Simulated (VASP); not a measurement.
# CsAuC2 (Pm) in VASP: single point with PBEsol

Aim: the single point of CsAuC2 with PBEsol.

All numbers are computed with VASP 6.6.1; they aren't measurements. Logs are shortened: lines on timing, memory, paths and dates and some standing lists are left out, and cuts for length are marked.

### Step 1. The cell of the first run

It takes space group Pm (No. 6, monoclinic). Conventional cell: a = 4.908 Å, b = 5.427 Å, c = 4.919 Å, α = 90.00°, β = 91.25°, γ = 90.00°. Cs (site symmetry m) has 8 C at 3.40 to 3.69 Å as nearest neighbours. Around C (site symmetry 1) lie 1 C at 1.34 Å. Au (site symmetry m) has 2 C at 2.07 Å as nearest neighbours.

The cell comes from a database or a generator and needn't be the stable form of this composition.

### Step 2. Single point, PBEsol (strained and moved within a subgroup)

File INCAR:

```
SYSTEM = CsAuC2
  PREC = Accurate
  ENCUT = 520
  EDIFF = 1E-6
  ISMEAR = 0
  SIGMA = 0.02
  LREAL = .False.
  LASPH = .True.
  NELM = 100
  ALGO = Normal
  ISIF = 2
  LWAVE = .False.
  LCHARG = .True.
  GGA = PS
  LELF = .True.
  LVHAR = .True.
  NBANDS = 22
```

File KPOINTS:

```
Automatic mesh
0
Gamma
  6 6 6
  0 0 0
```

File POSCAR:

```
CsAuC2
1.0
    4.9185325835      0.0536350286      0.0000000000
    0.0536350286      4.9079229197      0.0000000000
    0.0000000000      0.0000000000      5.4266937461
Cs C Au
1 2 1
Direct
    0.5148036456      0.4847081270      0.5000000000
    0.0151743553      0.0158577989      0.6230719302
    0.0151743553      0.0158577989      0.3769280698
   -0.0451523563     -0.0164237248      0.0000000000
```

Potentials or basis: VASP PAW PBE potentials, release 64 (Cs_sv, C, Au).

The run is started by

```bash
> cat potpaw_PBE.64/Cs_sv/POTCAR potpaw_PBE.64/C/POTCAR potpaw_PBE.64/Au/POTCAR > POTCAR
> mpirun -np 1 vasp_std > vasp.out
```

OUTCAR:

```text
SYSTEM = CsAuC2
   PREC = Accurate
   ENCUT = 520
   EDIFF = 1E-6
   ISMEAR = 0
   LREAL = .False.
   LASPH = .True.
   NELM = 100
   ISIF = 2
   GGA = PS

 ion  position               nearest neighbor table
   1  0.515  0.485  0.500-
   2  0.015  0.016  0.623-   3 1.34   4 2.07
   3  0.015  0.016  0.377-   2 1.34   4 2.07
   4  0.955  0.984  0.000-   2 2.07   3 2.07

  LATTYP: Found a simple monoclinic cell.
 ALAT       =     4.9082159796
 B/A-ratio  =     1.1056346682
 C/A-ratio  =     1.0021614843
 COS(beta)  =    -0.0218303335

  Lattice vectors:

 A1 = (   0.0536350286,   4.9079229197,   0.0000000000)
 A2 = (   0.0000000000,   0.0000000000,  -5.4266937461)
 A3 = (  -4.9185325835,  -0.0536350286,   0.0000000000)

Analysis of symmetry for initial positions (statically):
=====================================================================
 Subroutine PRICEL returns:
 Original cell was already a primitive cell.

 Routine SETGRP: Setting up the symmetry group for a
 simple monoclinic supercell.

 Subroutine GETGRP returns: Found  2 space group operations
 (whereof  2 operations were pure point group operations)
 out of a pool of  4 trial point group operations.

The static configuration has the point symmetry C_1h.

Analysis of symmetry for dynamics (positions and initial velocities):
=====================================================================
 Subroutine PRICEL returns:
 Original cell was already a primitive cell.

 Routine SETGRP: Setting up the symmetry group for a
 simple monoclinic supercell.

 Subroutine GETGRP returns: Found  2 space group operations
 (whereof  2 operations were pure point group operations)
 out of a pool of  4 trial point group operations.

The dynamic configuration has the point symmetry C_1h.

 Subroutine INISYM returns: Found  2 space group operations
 (whereof  2 operations are pure point group operations),
 and found     1 'primitive' translations

----------------------------------------------------------------------------------------

                                     Primitive cell

  volume of cell :     130.9836

  direct lattice vectors                    reciprocal lattice vectors
     4.918532584  0.053635029  0.000000000     0.203336903 -0.002222117  0.000000000
     0.053635029  4.907922920  0.000000000    -0.002222117  0.203776465  0.000000000
     0.000000000  0.000000000  5.426693746     0.000000000  0.000000000  0.184274265

  length of vectors
     4.918825011  4.908215980  5.426693746     0.203349045  0.203788580  0.184274265

  position of ions in fractional coordinates (direct lattice)
     0.514803646  0.484708127  0.500000000
     0.015174355  0.015857799  0.623071930
     0.015174355  0.015857799  0.376928070
     0.954847644  0.983576275  0.000000000

  ion indices of the primitive-cell ions
   primitive index   ion index
                 1           1
                 2           2
                 3           3
                 4           4

----------------------------------------------------------------------------------------

 KPOINTS: Automatic mesh

Automatic generation of k-mesh.
 Grid dimensions read from file:
 generate k-points for:    6    6    6

 Generating k-lattice:

  Cartesian coordinates                     Fractional coordinates (reciprocal lattice)
     0.033889484 -0.000370353  0.000000000     0.166666667  0.000000000  0.000000000
    -0.000370353  0.033962744  0.000000000    -0.000000000  0.166666667  0.000000000
     0.000000000  0.000000000  0.030712377     0.000000000  0.000000000  0.166666667

  Length of vectors
     0.033891507  0.033964763  0.030712377

  Shift w.r.t. Gamma in fractional coordinates (k-lattice)
     0.000000000  0.000000000  0.000000000

 Subroutine IBZKPT returns following result:
 ===========================================

 Found     80 irreducible k-points:

 Following reciprocal coordinates:
            Coordinates               Weight
  0.000000  0.000000  0.000000      1.000000
  0.166667 -0.000000  0.000000      2.000000
  0.333333  0.000000  0.000000      2.000000
  0.500000  0.000000  0.000000      1.000000
 -0.000000  0.166667  0.000000      2.000000
  0.166667  0.166667  0.000000      2.000000
[... 16 lines left out ...]
  0.333333  0.000000  0.166667      4.000000
  0.500000  0.000000  0.166667      2.000000
 [... further k-points ...]
   k-points           NKPTS =     80   k-points in BZ     NKDIM =     80   number of bands    NBANDS=     22
   number of dos      NEDOS =    301   number of ions     NIONS =      4
   total plane-waves  NPLWV =  64000
   dimension x,y,z NGX =    40 NGY =   40 NGZ =   40
   dimension x,y,z NGXF=    80 NGYF=   80 NGZF=   80
   ions per type =               1   2   1
   NGX,Y,Z   is equivalent  to a cutoff of  13.52, 13.55, 12.25 a.u.
   NGXF,Y,Z  is equivalent  to a cutoff of  27.04, 27.10, 24.51 a.u.
 SYSTEM =  CsAuC2
   PREC   = accura    normal or accurate (medium, high low for compatibility)
   ISTART =      0    job   : 0-new  1-cont  2-samecut
   ICHARG =      2    charge: 1-file 2-atom 10-const
   ISPIN  =      1    spin polarized calculation?
   LNONCOLLINEAR =      F non collinear calculations
   LSORBIT =      F    spin-orbit coupling
   LASPH  =      T    aspherical Exc in radial PAW
   ENCUT  =  520.0 eV  38.22 Ry    6.18 a.u.   9.15  9.13 10.09*2*pi/ulx,y,z
   NELM   =    100;   NELMIN=  2; NELMDL= -5     # of ELM steps
   EDIFF  = 0.1E-05   stopping-criterion for ELM
   LREAL  =      F    real-space projection
   EDIFFG = 0.1E-04   stopping-criterion for IOM
   NSW    =      0    number of steps for IOM
   IBRION =     -1    ionic relax: 0-MD 1-quasi-New 2-CG
   NFREE  =      0    steps in history (QN), initial steepest desc. (CG)
   ISIF   =      2    stress and relaxation
   ISYM   =      2    0-nonsym 1-usesym 2-fastsym
   POTIM  = 0.5000    time-step for ionic-motion
   TEBEG  =    0.0;   TEEND  =   0.0 temperature during run
   PSTRESS=    0.0 pullay stress
   NELECT =      28.0000    total number of electrons
   NUPDOWN=      -1.0000    fix difference up-down
   EMIN   =  10.00;   EMAX   =-10.00  energy-range for DOS
   EFERMI =   0.00;   METHOD = LEGACY
   ISMEAR =     0;   SIGMA  =   0.02  broadening in eV -4-tet -1-fermi 0-gaus
   EFERMI_NEDOS =   21; number of points for ismear=-14 and -15
   IALGO  =     38    algorithm
   IMIX   =      4    mixing-type and parameters
     AMIX     =   0.40;   BMIX     =  1.00
     AMIX_MAG =   1.60;   BMIX_MAG =  1.00
  volume/ion in A,a.u.               =      32.75       220.98
  Fermi-wavevector in a.u.,A,eV,Ry     =   0.978863  1.849783 13.036731  0.958173
  Thomas-Fermi vector in A             =   2.109672
   LORBIT       =      0    0 simple, 1 ext, 2 COOP (PROOUT), +10 PAW based schemes
   GGA     = PS    functional components
   LHFCALC =     F    Hartree Fock is set to
   AEXX    =    0.0000 exact exchange contribution
   IVDW    =     0    specifies the selected vdW correction
   LEPSILON=     F    determine dielectric tensor
   LRPA    =     F    only Hartree local field effects (RPA)
 non-spin polarized calculation
 Gauss-broadening in eV      SIGMA  =   0.02
  energy-cutoff  :      520.00
  volume of cell :      130.98
 maximum number of plane-waves:      3550
 NGX is ok and might be reduce to    40
   NGX = 19   NGY = 19   NGZ = 21

 number of electron      28.0000003 magnetization

 Free energy of the ion-electron system (eV)
  ---------------------------------------------------
  ext. energy  EPLUGINS =         0.00000000
  ---------------------------------------------------
  free energy    TOTEN  =       -22.34444112 eV

  energy without entropy =      -22.34444112  energy(sigma->0) =      -22.34444112

 E-fermi :  -0.0184     XC(G=0):  -7.4961

 val. band max:       -0.1440718966   @ k =   0.5000   0.5000   0.5000
 cond. band min:       1.4385080619   @ k =   0.5000   0.5000   0.5000
 fundamental gap:      1.5825799585
 Fermi energy:        -0.0184210248

 k-point     1 :       0.0000    0.0000    0.0000
  band No.  band energies     occupation
      1     -20.8210      2.00000
      2     -12.3924      2.00000
      3      -7.7382      2.00000
      4      -7.5535      2.00000
      5      -7.5399      2.00000
      6      -5.8433      2.00000
[... 14 lines left out ...]
     21       6.6074      0.00000
     22       7.1303      0.00000

 k-point     2 :       0.1667   -0.0000    0.0000
  band No.  band energies     occupation
      1     -20.8181      2.00000
      2     -12.4047      2.00000
      3      -7.7263      2.00000
      4      -7.5584      2.00000
      5      -7.5243      2.00000
      6      -5.8423      2.00000
[... 14 lines left out ...]
     21       6.8972      0.00000
     22       7.1694      0.00000

 k-point     3 :       0.3333    0.0000    0.0000
  band No.  band energies     occupation
      1     -20.8124      2.00000
      2     -12.4294      2.00000
      3      -7.7022      2.00000
      4      -7.5621      2.00000
      5      -7.4976      2.00000
      6      -5.8402      2.00000
[... 14 lines left out ...]
     21       6.6413      0.00000
     22       7.2291      0.00000
[... 476 lines left out ...]
 k-point    23 :       0.3333    0.0000    0.1667
  band No.  band energies     occupation
      1     -20.8118      2.00000
      2     -12.3862      2.00000
      3      -7.7306      2.00000
      4      -7.5595      2.00000
      5      -7.4960      2.00000
      6      -6.6154      2.00000
[... 14 lines left out ...]
     21       6.9882      0.00000
     22       7.1649      0.00000

 k-point    24 :       0.5000    0.0000    0.1667
  band No.  band energies     occupation
      1     -20.8089      2.00000
      2     -12.3987      2.00000
      3      -7.7096      2.00000
      4      -7.5592      2.00000
      5      -7.4825      2.00000
      6      -6.6326      2.00000
[... 14 lines left out ...]
     21       6.9236      0.00000
     22       7.2924      0.00000

 [... further k-points ...]

------------------------ aborting loop because EDIFF is reached ----------------------------------------

  FORCE on cell =-STRESS in cart. coord.  units (eV):
  Direction    XX          YY          ZZ          XY          YZ          ZX
  --------------------------------------------------------------------------------------
  -------------------------------------------------------------------------------------
  Total       -1.2013089     -0.8368149    -13.6107900     -0.3914080      0.0000000      0.0000000
  in kB      -14.6942841    -10.2358317   -166.4857528     -4.7876613      0.0000000      0.0000000
  external PRESSURE =     -63.8052895 kB  Pullay stress =       0.0000000 kB

 VOLUME and BASIS-vectors are now :
 -----------------------------------------------------------------------------
  energy-cutoff  :      520.00
  volume of cell :      130.98
      direct lattice vectors                 reciprocal lattice vectors
     4.918532584  0.053635029  0.000000000     0.203336903 -0.002222117  0.000000000
     0.053635029  4.907922920  0.000000000    -0.002222117  0.203776465  0.000000000
     0.000000000  0.000000000  5.426693746     0.000000000  0.000000000  0.184274265

 POSITION                                       TOTAL-FORCE (eV/Angst)
 -----------------------------------------------------------------------------------
      2.55808      2.40652      2.71335        -0.004480      0.130468      0.000000
      0.07549      0.07864      3.38122        -0.903948     -0.560418     -4.164306
      0.07549      0.07864      2.04547        -0.903948     -0.560418      4.164306
      4.74920      4.87853      0.00000         1.812376      0.990368      0.000000
 -----------------------------------------------------------------------------------
    total drift:                                0.000092     -0.000286     -0.000000

  FREE ENERGIE OF THE ION-ELECTRON SYSTEM (eV)
  ---------------------------------------------------
  free  energy   TOTEN  =       -22.3444411210 eV

  energy  without entropy=      -22.3444411210  energy(sigma->0) =      -22.34444112
```

Wall time 2.8 min (1 thread of AMD EPYC 7R13 (Zen 3), shared host); peak memory 0.37 GiB.

Results:

| Property | Result |
| --- | --- |
| Free energy | -22.3444 eV |
| Pressure | -6.4 GPa |
| Largest force | 4.298 eV/Å |
| Band gap on the k mesh | 1.58 eV, direct |

Forces in eV/Å, atoms in the order of the input:
```
Cs  -0.004  0.130  0.000
C   -0.904 -0.560 -4.164
C   -0.904 -0.560  4.164
Au   1.812  0.990  0.000
```

Levels at points of the mesh, in eV from the valence-band top:
| k point | band 11 | band 12 | band 13 | band 14 | band 15 | band 16 | band 17 | band 18 |
| --- | --- | --- | --- | --- | --- | --- | --- | --- |
| (0.00, 0.00, 0.00) | -2.37 | -2.22 | -1.25 | -1.18 | 4.31 | 4.53 | 5.12 | 5.21 |
| (0.50, 0.00, 0.00) | -2.38 | -1.97 | -1.64 | -1.48 | 2.94 | 5.11 | 5.61 | 6.11 |
| (0.00, 0.50, 0.00) | -2.40 | -1.89 | -1.74 | -1.40 | 2.96 | 5.24 | 5.49 | 5.94 |
| (0.50, 0.50, 0.00) | -2.27 | -1.65 | -1.31 | -1.14 | 4.13 | 4.35 | 4.42 | 4.62 |
| (0.00, 0.00, 0.50) | -2.20 | -1.90 | -0.15 | -0.06 | 2.61 | 3.08 | 4.72 | 4.88 |
| (0.50, 0.00, 0.50) | -2.02 | -1.99 | -0.41 | -0.15 | 1.98 | 3.41 | 4.98 | 6.06 |
| (0.00, 0.50, 0.50) | -1.99 | -1.94 | -0.49 | -0.14 | 2.13 | 3.09 | 5.27 | 6.17 |
| (0.50, 0.50, 0.50) | -1.84 | -1.78 | -0.16 | 0.00 | 1.58 | 1.85 | 5.63 | 6.73 |

Caveat: the PAW data sets were made with another functional, which shifts forces and pressure a little; spin-orbit coupling is left out, which moves the levels of the heavy elements. A k mesh can miss the band edges.
